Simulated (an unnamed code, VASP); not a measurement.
# Cross-check of AlClO between VASP and the unnamed code

Wanted: the spread between two codes on one cell, functional and k mesh. The cell is taken from a series of runs on this material, whose earlier steps may have relaxed, scaled, displaced or heated it; both programs get it as it stands.

Method: plane waves, with VASP 6.6.1 beside it; LDA, in the unnamed code.

### Step 1. Starting point

The cell holds 48 atoms: 16 Al, 16 Cl and 16 O. Cell: a = 6.283 Å, b = 7.238 Å, c = 15.852 Å, α = 90.0°, β = 90.0°, γ = 90.0°. It derives from AlClO, repeated 2×2×2.

### Step 2. VASP: G0W0 gap, LDA

Quasiparticle shifts depend on high empty states and on the cores, so they are the hardest test of two PAW sets.

Lines of VASP's logs that name or quote its potential files are left out.

The run reads the wave functions of an earlier VASP run, which isn't shown here.

Input file INCAR:

```
SYSTEM = AlClO
PREC = Accurate
ENCUT = 440
ISMEAR = 0
SIGMA = 0.01
LREAL = Auto
GGA = CA
NBANDS = 888
ALGO = EVGW0
NELMGW = 1
ENCUTGW = 60
NOMEGA = 64
PRECFOCK = Fast
NBANDSGW = 136
LWAVE = .FALSE.
LCHARG = .FALSE.
```

Input file POSCAR:

```
AlClO
1.0
    6.2828803000      0.0000000000      0.0000000000
    0.0000000000      7.2380466800      0.0000000000
    0.0000000000      0.0000000000     15.8519732000
Al Cl O
16 16 16
Direct
    0.2500000000      0.0000000000      0.4481867100
    0.0000000000      0.2500000000      0.0518132900
    0.2500000000      0.0000000000      0.9481867100
    0.0000000000      0.2500000000      0.5518132900
    0.2500000000      0.5000000000      0.4481867100
    0.0000000000      0.7500000000      0.0518132900
    0.2500000000      0.5000000000      0.9481867100
    0.0000000000      0.7500000000      0.5518132900
    0.7500000000      0.0000000000      0.4481867100
    0.5000000000      0.2500000000      0.0518132900
    0.7500000000      0.0000000000      0.9481867100
    0.5000000000      0.2500000000      0.5518132900
    0.7500000000      0.5000000000      0.4481867100
    0.5000000000      0.7500000000      0.0518132900
    0.7500000000      0.5000000000      0.9481867100
    0.5000000000      0.7500000000      0.5518132900
    0.0000000000      0.0000000000      0.3427754400
    0.2500000000      0.2500000000      0.1572245600
    0.0000000000      0.0000000000      0.8427754400
    0.2500000000      0.2500000000      0.6572245600
    0.0000000000      0.5000000000      0.3427754400
    0.2500000000      0.7500000000      0.1572245600
    0.0000000000      0.5000000000      0.8427754400
    0.2500000000      0.7500000000      0.6572245600
    0.5000000000      0.0000000000      0.3427754400
    0.7500000000      0.2500000000      0.1572245600
    0.5000000000      0.0000000000      0.8427754400
    0.7500000000      0.2500000000      0.6572245600
    0.5000000000      0.5000000000      0.3427754400
    0.7500000000      0.7500000000      0.1572245600
    0.5000000000      0.5000000000      0.8427754400
    0.7500000000      0.7500000000      0.6572245600
    0.2500000000      0.2500000000      0.4756943750
    0.0000000000      0.0000000000      0.0243056250
    0.2500000000      0.2500000000      0.9756943750
    0.0000000000      0.0000000000      0.5243056250
    0.2500000000      0.7500000000      0.4756943750
    0.0000000000      0.5000000000      0.0243056250
    0.2500000000      0.7500000000      0.9756943750
    0.0000000000      0.5000000000      0.5243056250
    0.7500000000      0.2500000000      0.4756943750
    0.5000000000      0.0000000000      0.0243056250
    0.7500000000      0.2500000000      0.9756943750
    0.5000000000      0.0000000000      0.5243056250
    0.7500000000      0.7500000000      0.4756943750
    0.5000000000      0.5000000000      0.0243056250
    0.7500000000      0.7500000000      0.9756943750
    0.5000000000      0.5000000000      0.5243056250
```

Input file KPOINTS:

```
Automatic mesh
0
Gamma
2 2 1
0 0 0
```

PAW data sets: Al_GW, Cl_GW and O_GW (LDA family, release 64).

Run with:

```bash
> export OMP_NUM_THREADS=4
> mpirun -np 1 vasp_std
```

Numbers of over 12 decimals in the logs are rounded to 6 here.

The log of the run:

```text
[banner, memory and clock lines left out]
running    1 mpi-ranks, on    1 nodes
[...]
Offloading initialized ...    1 GPUs detected
[...]
|                                                                             |
|           W    W    AA    RRRRR   N    N  II  N    N   GGGG   !!!           |
|           W    W   A  A   R    R  NN   N  II  NN   N  G    G  !!!           |
|           W    W  A    A  R    R  N N  N  II  N N  N  G       !!!           |
|           W WW W  AAAAAA  RRRRR   N  N N  II  N  N N  G  GGG   !            |
|           WW  WW  A    A  R   R   N   NN  II  N   NN  G    G                |
|           W    W  A    A  R    R  N    N  II  N    N   GGGG   !!!           |
|                                                                             |
|     The default for ENCUTGWSOFT is different in this version of VASP.       |
|     please manually set ENCUTGWSOFT =60 in the INCAR file.                  |
|                                                                             |

[...]

 allocating  64 responsefunctions rank=   784
 shmem allocating  64 responsefunctions rank=   784
 response function shared by NCSHMEM nodes    1
 Doing            64  frequencies on each core in blocks of            64
NQ=   1    0.0000    0.0000    0.0000,
|.........|.........|.........|.........|.........|.........|.........|.........
 performed       1744000 updates of chi_q(r,r)
 total number of BLAS operations       7703.88 Gflops
NQ=   2    0.5000    0.0000    0.0000,
|.........|.........|.........|.........|.........|.........|.........|.........
 performed       3488000 updates of chi_q(r,r)
 total number of BLAS operations      16281.45 Gflops
NQ=   3    0.0000    0.5000    0.0000,
|.........|.........|.........|.........|.........|.........|.........|.........
 performed       5232000 updates of chi_q(r,r)
 total number of BLAS operations      23882.00 Gflops
NQ=   4    0.5000    0.5000    0.0000,
|.........|.........|.........|.........|.........|.........|.........|.........
 performed       6976000 updates of chi_q(r,r)
 total number of BLAS operations      32199.00 Gflops
 resolving degeneracies of screened two electron integrals

 calculate QP shifts <psi_nk| G(iteration)W_0 |psi_nk>: iteration 1
 entering main loop
[key lines of the parts left out:]
E-fermi :   4.5392
```

OUTCAR, selected parts (step 2):

```text
 QP shifts <psi_nk| G(iteration)W_0 |psi_nk>: iteration 1
 for sc-GW calculations column KS-energies equals QP-energies in previous step
 and V_xc(KS)=  KS-energies - (<T + V_ion + V_H > + <T+V_H+V_ion>^1  + <V_x>^1)
 k-point   1 :       0.0000    0.0000    0.0000
  band No.  KS-energies  QP-energies   sigma(KS)   V_xc(KS)     V^pw_x(r,r')   Z            occupation Imag(sigma)
    ...
    125       1.7485       0.5527     -16.2803     -14.7964     -19.0963       0.8058       2.0000       0.0594
    126       1.7485       0.5527     -16.2803     -14.7964     -19.0963       0.8058       2.0000       0.0594
    127       1.7485       0.5527     -16.2803     -14.7964     -19.0963       0.8058       2.0000       0.0594
    128       1.7485       0.5527     -16.2803     -14.7964     -19.0963       0.8058       2.0000       0.0594
    129       7.3294       8.8378      -9.9794     -11.7676      -6.5478       0.8435       0.0000      -0.0515
    130       8.2144       9.9731     -11.1567     -13.2623      -7.6521       0.8353       0.0000      -0.0543
    131       8.3852      10.2092      -8.7480     -10.9137      -5.1856       0.8422       0.0000      -0.0536
    132       8.4630      10.3197      -8.4189     -10.6187      -4.8068       0.8440       0.0000      -0.0531
    ...

[... 3 further parts left out ...]
[key lines of the parts left out:]
E-fermi :   4.5392
```

### Step 3. The unnamed code: G0W0 gap, LDA

The unnamed code runs on its default PAW (the set named soft_2) files.

The same cell, functional (in two slightly different forms) and mesh now go to the unnamed code, which takes its cutoff from its data sets.

Input file input.yaml:

```yaml
crystal:
  lattice:
    - [6.2828803, 0.0, 0.0]
    - [0.0, 7.23804668, 0.0]
    - [0.0, 0.0, 15.8519732]
  atoms:
    - { symbol: Al, position: [0.25, 0.0, 0.44818671] }
    - { symbol: Al, position: [0.0, 0.25, 0.05181329] }
    - { symbol: Cl, position: [0.0, 0.0, 0.34277544] }
    - { symbol: Cl, position: [0.25, 0.25, 0.15722456] }
    - { symbol: O, position: [0.25, 0.25, 0.475694375] }
    - { symbol: O, position: [0.0, 0.0, 0.024305625] }
    - { symbol: Al, position: [0.25, 0.0, 0.94818671] }
    - { symbol: Al, position: [0.0, 0.25, 0.55181329] }
    - { symbol: Cl, position: [0.0, 0.0, 0.84277544] }
    - { symbol: Cl, position: [0.25, 0.25, 0.65722456] }
    - { symbol: O, position: [0.25, 0.25, 0.975694375] }
    - { symbol: O, position: [0.0, 0.0, 0.524305625] }
    - { symbol: Al, position: [0.25, 0.5, 0.44818671] }
    - { symbol: Al, position: [0.0, 0.75, 0.05181329] }
    - { symbol: Cl, position: [0.0, 0.5, 0.34277544] }
    - { symbol: Cl, position: [0.25, 0.75, 0.15722456] }
    - { symbol: O, position: [0.25, 0.75, 0.475694375] }
    - { symbol: O, position: [0.0, 0.5, 0.024305625] }
    - { symbol: Al, position: [0.25, 0.5, 0.94818671] }
    - { symbol: Al, position: [0.0, 0.75, 0.55181329] }
    - { symbol: Cl, position: [0.0, 0.5, 0.84277544] }
    - { symbol: Cl, position: [0.25, 0.75, 0.65722456] }
    - { symbol: O, position: [0.25, 0.75, 0.975694375] }
    - { symbol: O, position: [0.0, 0.5, 0.524305625] }
    - { symbol: Al, position: [0.75, 0.0, 0.44818671] }
    - { symbol: Al, position: [0.5, 0.25, 0.05181329] }
    - { symbol: Cl, position: [0.5, 0.0, 0.34277544] }
    - { symbol: Cl, position: [0.75, 0.25, 0.15722456] }
    - { symbol: O, position: [0.75, 0.25, 0.475694375] }
    - { symbol: O, position: [0.5, 0.0, 0.024305625] }
    - { symbol: Al, position: [0.75, 0.0, 0.94818671] }
    - { symbol: Al, position: [0.5, 0.25, 0.55181329] }
    - { symbol: Cl, position: [0.5, 0.0, 0.84277544] }
    - { symbol: Cl, position: [0.75, 0.25, 0.65722456] }
    - { symbol: O, position: [0.75, 0.25, 0.975694375] }
    - { symbol: O, position: [0.5, 0.0, 0.524305625] }
    - { symbol: Al, position: [0.75, 0.5, 0.44818671] }
    - { symbol: Al, position: [0.5, 0.75, 0.05181329] }
    - { symbol: Cl, position: [0.5, 0.5, 0.34277544] }
    - { symbol: Cl, position: [0.75, 0.75, 0.15722456] }
    - { symbol: O, position: [0.75, 0.75, 0.475694375] }
    - { symbol: O, position: [0.5, 0.5, 0.024305625] }
    - { symbol: Al, position: [0.75, 0.5, 0.94818671] }
    - { symbol: Al, position: [0.5, 0.75, 0.55181329] }
    - { symbol: Cl, position: [0.5, 0.5, 0.84277544] }
    - { symbol: Cl, position: [0.75, 0.75, 0.65722456] }
    - { symbol: O, position: [0.75, 0.75, 0.975694375] }
    - { symbol: O, position: [0.5, 0.5, 0.524305625] }
kpoints:
  mp_grid: { grid: [2, 2, 1] }
hamiltonian:
  xc: lda
scf:
  occupations: { method: fixed }
gw:
  n_empty_bands: 760
  ecut_chi: 60.0
  qp_bands: [v1, c1]
  qp_kpoints: band_edges
  screening: { model: contour_deformation }
```

Run with:

```bash
> dft run input.yaml --threads 16 --pin off --max-ram 36864MiB --backend cpu --events-out ev --progress --plain --runs-dir out
```

The log of the run:

```text
Engine: dft, aarch64-unknown-linux-gnu
Pseudopotentials: kind: paw
Pseudopotential: Al, paw, valence charge 3, recommended cutoff 420 eV (normal), Al.paw
Pseudopotential: Cl, paw, valence charge 7, recommended cutoff 420 eV (normal), Cl.paw
Pseudopotential: O, paw, valence charge 6, recommended cutoff 420 eV (normal), O.paw
Functional definition: SPW92
  exchange = slater_x
  correlation = pw_c
Crystal: 48 atoms, lattice volume = 720.881 Å³
Basis set: ecut = 420 eV, 14069 PW (Γ)
Bands: 176, of which v1, the nominal top of the filled ones, is band 128 counted from 1 (127 counted from 0)
Symmetry: 64 space group operations
Space group: Pmmn (ITA 59), of the structure as read, at distance tolerance 9.0e-5 Å
k-points: 4
Non-local potential: Al, projectors of the file, l = 0: 2, l = 1: 2, l = 2: 1
Non-local potential: Cl, projectors of the file, l = 0: 2, l = 1: 2, l = 2: 2
Non-local potential: O, projectors of the file, l = 0: 2, l = 1: 2, l = 2: 1
PAW form: soft (Blöchl's): semilocal exchange-correlation on the pseudo side does not see the compensation charge
PAW frozen core: Al, regenerated for the run's functional, and the local potential with it (the file was generated under x = pbe(κ = 0.804, μ = 0.219515), c = pbe(β = 0.066725))
PAW frozen core: Cl, regenerated for the run's functional, and the local potential with it (the file was generated under x = pbe(κ = 0.804, μ = 0.219515), c = pbe(β = 0.066725))
PAW frozen core: O, regenerated for the run's functional, and the local potential with it (the file was generated under x = pbe(κ = 0.804, μ = 0.219515), c = pbe(β = 0.066725))
PAW one-centre angular grid: Al, 110 points (default); XC on 64 Gauss nodes
PAW one-centre angular grid: Cl, 110 points (default); XC on 64 Gauss nodes
PAW one-centre angular grid: O, 110 points (default); XC on 64 Gauss nodes
Initial density: superposition of atomic densities (neutral atoms: chi_scale 0, normalization atom), corrected by the library's trained network
Initial wavefunctions: pseudopotential atomic-orbital guess
Functional: x = slater, c = lda
SCF iter   1: F=—  HF=-33872.670624 eV  |F-HF|=—  |Δ(HF+E_count)|=         —  Δρ=1.07e-2  dr2=7.29e-1  ethr=1.77e-3  ⟨swp⟩=5.5  Hψ=2610  notcnv=0  defer=164
preconditioner: auto → Resta (q_TF=auto, 2.296 Å⁻¹)  ε∞=3.3  [insulator: Δε(μ)=5.513 eV  Ē_g=14.494 eV  n_scr=146 (ndim 8)  ℏωp=22.1 eV  f_vac=0.052  ε∞_Penn≈3.3]
SCF iter   2: F=—  HF=-33872.461281 eV  |F-HF|=—  |Δ(HF+E_count)|=   2.09e-1  Δρ=3.68e-3  dr2=5.66e-2  ethr=2.85e-4  ⟨swp⟩=2.0  Hψ=1270  notcnv=0  defer=180
SCF iter   3: F=—  HF=-33872.448052 eV  |F-HF|=—  |Δ(HF+E_count)|=   1.32e-2  Δρ=1.68e-3  dr2=1.35e-2  ethr=2.21e-5  ⟨swp⟩=2.8  Hψ=985  notcnv=0  defer=180
SCF iter   4: F=—  HF=-33872.444685 eV  |F-HF|=—  |Δ(HF+E_count)|=   3.37e-3  Δρ=3.05e-4  dr2=5.94e-4  ethr=5.29e-6  ⟨swp⟩=3.0  Hψ=994  notcnv=0  defer=180
SCF iter   5: F=—  HF=-33872.444672 eV  |F-HF|=—  |Δ(HF+E_count)|=   1.25e-5  Δρ=6.69e-5  dr2=3.90e-5  ethr=2.32e-7  ⟨swp⟩=2.2  Hψ=996  notcnv=0  defer=162
SCF iter   6: F=—  HF=-33872.444690 eV  |F-HF|=—  |Δ(HF+E_count)|=   1.78e-5  Δρ=9.16e-6  dr2=6.67e-7  ethr=1.52e-8  ⟨swp⟩=2.0  Hψ=784  notcnv=0  defer=160
SCF iter   7: F=-33872.444690 eV  HF=-33872.444690 eV  |F-HF|=1.09e-10  |Δ(HF+E_count)|=   4.56e-7  Δρ=2.47e-6  dr2=3.96e-8  ethr=3.91e-11  ⟨swp⟩=20.8  Hψ=4566  notcnv=0
SCF 1 converged in 7 iterations: F = -33872.444690 eV  dr2 = 3.96e-8
  greatest PAW one-centre occupation: 0.899 electrons in one spin orbital (limit 2), on the Cl atom at site 45 (counted from 0), in its partial waves of l = 0
NSCF: frozen V_eff on 4 k-points
G₀W₀ screening: q 1/4
[... further progress lines ...]
NSCF: frozen V_eff on 1 k-points
NSCF: frozen V_eff on 1 k-points
[...]
SCF converged after 7 iterations
Free energy (F): -33872.444690 eV
Harris-Foulkes:  -33872.444690 eV  (|F-HF|=1.09e-10)
Internal energy: -33872.444690 eV  (E = F + TS)
E sigma→0 (E₀):  -33872.444690 eV
Fermi energy:    3.466808 eV
--- Per-component energies (eV) ---
  E_band       = -605.461377
  E_kinetic    = 5852.619115
  E_local      = -14330.975991  (includes V_loc(G=0)·N_el)
  E_nonlocal   = 1435.401870
  E_hartree    = 5509.514244
  E_xc         = -3518.173187
  E_vxc        = -3949.389696  (∫ρ·V_xc dr)
  E_paw        = -19457.750268  (= ΣΔE_a)
  E_vpaw       = -632.202018  (= ΣTr[D̂ρ^β])
  E_aug_tail   = 0.042385  (compensation charges beyond the density's cutoff)
  E_ewald      = -9368.612935
  E_core_change = 5.490076  (= ΣΔE_core)
  E_smearing   = -0.000000  (= −TS)
  E_closure    = -0.000000  (closes the sum)
  Σ components = -33872.444690   (vs F -33872.444690, Δ=0.00e0)
--- Band table (eV) ---
  k-point 0: bands = [... 124 lower, 3.4655, 3.4655, 3.4668, 3.4668, 9.0364, 9.9229, 10.1068, 10.1899, ... 44 higher]
  k-point 1: bands = [... 124 lower, 3.1862, 3.1862, 3.2677, 3.2677, 10.1428, 10.1428, 10.1428, 10.1428, ... 44 higher]
  k-point 2: bands = [... 124 lower, 3.2386, 3.2386, 3.3403, 3.3403, 10.4910, 10.4910, 10.7467, 10.7467, ... 44 higher]
  k-point 3: bands = [... 124 lower, 3.0377, 3.0377, 3.0377, 3.0377, 11.1177, 11.1177, 11.1177, 11.1177, ... 44 higher]
--- G₀W₀: contour deformation, 5 samples at zero and on the imaginary axis and 1 off it, 4 q-points, 760 empty bands' worth ---
  eigenvalues of the whole cell's RPA ε∞ on this k-mesh (on a slab, of 1 + 4πα/V) = 2.7944, 2.8778, 3.4657; static W/v taken at q = 0 is 0.324555
  bands read: the sum over 888 bands ends inside a degenerate multiplet in 1 slot, whose members it reads at an even weight; the widest, k=0: bands 888 to 889 (counted from 1) at 1/2 each
  gw.qp_kpoints: band_edges: 4 of 4 stored k-points solved, in 1 pass; an edge of the gap read off the rows below is read off those points alone
    ik  band        ε_KS         Σx   Σc(E_QP)       V_xc       Z   E_QP_lin       E_QP  E_QP is
     0   128      3.4668   -21.5162     3.0762   -17.2314  0.8084     2.2455     2.2583  root
     0   129      9.0364    -9.1586    -3.7240   -14.4126  0.8466    10.5816    10.5664  root
     1   128      3.2677   -21.7098     2.8440   -17.8042  0.8140     2.1973     2.2061  root
     1   129     10.1428    -7.7675    -3.7260   -13.3491  0.8414    12.0229    11.9983  root
     2   128      3.3403   -21.4951     3.1102   -17.1733  0.8077     2.1156     2.1286  root
     2   129     10.4910   -10.3459    -3.8424   -16.1705  0.8342    12.5024    12.4732  root
     3   128      3.0377   -22.4329     3.4156   -17.9035  0.8060     1.9130     1.9239  root
     3   129     11.1177    -9.9869    -3.9749   -16.0153  0.8311    13.2049    13.1711  root
```

Run time: 2.1 min. Hardware: 16 threads of Arm Neoverse V2, shared host; peak memory 11 GiB.

### Step 4. Differences

Known differences besides the potentials themselves: the two LDA forms differ slightly; fixed occupations in the unnamed code, narrow Gaussian smearing in VASP; the cutoff is 420 eV in the unnamed code and 440 eV in VASP (PREC = Accurate, projectors in real space); VASP's log shows a relativistic correction to its local exchange, the unnamed code's none; the unnamed code integrates over frequency by contour deformation, VASP on a grid of NOMEGA points; the unnamed code's G0W0 levels solve the quasiparticle equation, VASP's are linearised. Total energies have different zeros and are not compared.

Both answers:

| quantity | unnamed code | VASP | difference |
| --- | --- | --- | --- |
| G0W0 gap on the mesh (eV) | 8.31 | 8.29 | +0.02 |
| Kohn-Sham gap under it (eV) | 5.57 | 5.58 | -0.01 |

### Step 5. Outcome

- difference in G0W0 gap on the mesh (G0W0 gap, LDA): 0.023 eV

**Reading.** The difference in G0W0 gap on the mesh is 0.023 eV (G0W0 gap, LDA). Such differences can come from data sets, numerical settings and the points named under the comparisons, not from the functional's error against experiment.

[Lines on the potential files, build, host, timing and source positions are cut from VASP's logs without a mark.]

[Logs are printed without paths, hosts, clocks, repeated set-up lines and the standing remarks that a program may print on its own settings, such as how far it seeks lower states.]

[Hosts, paths, dates, database ids (printed as entryN), source tags and the programs' standing remarks are cut or masked in the printed files.]

[VASP runs that did not converge can be left out without a line of their own.]
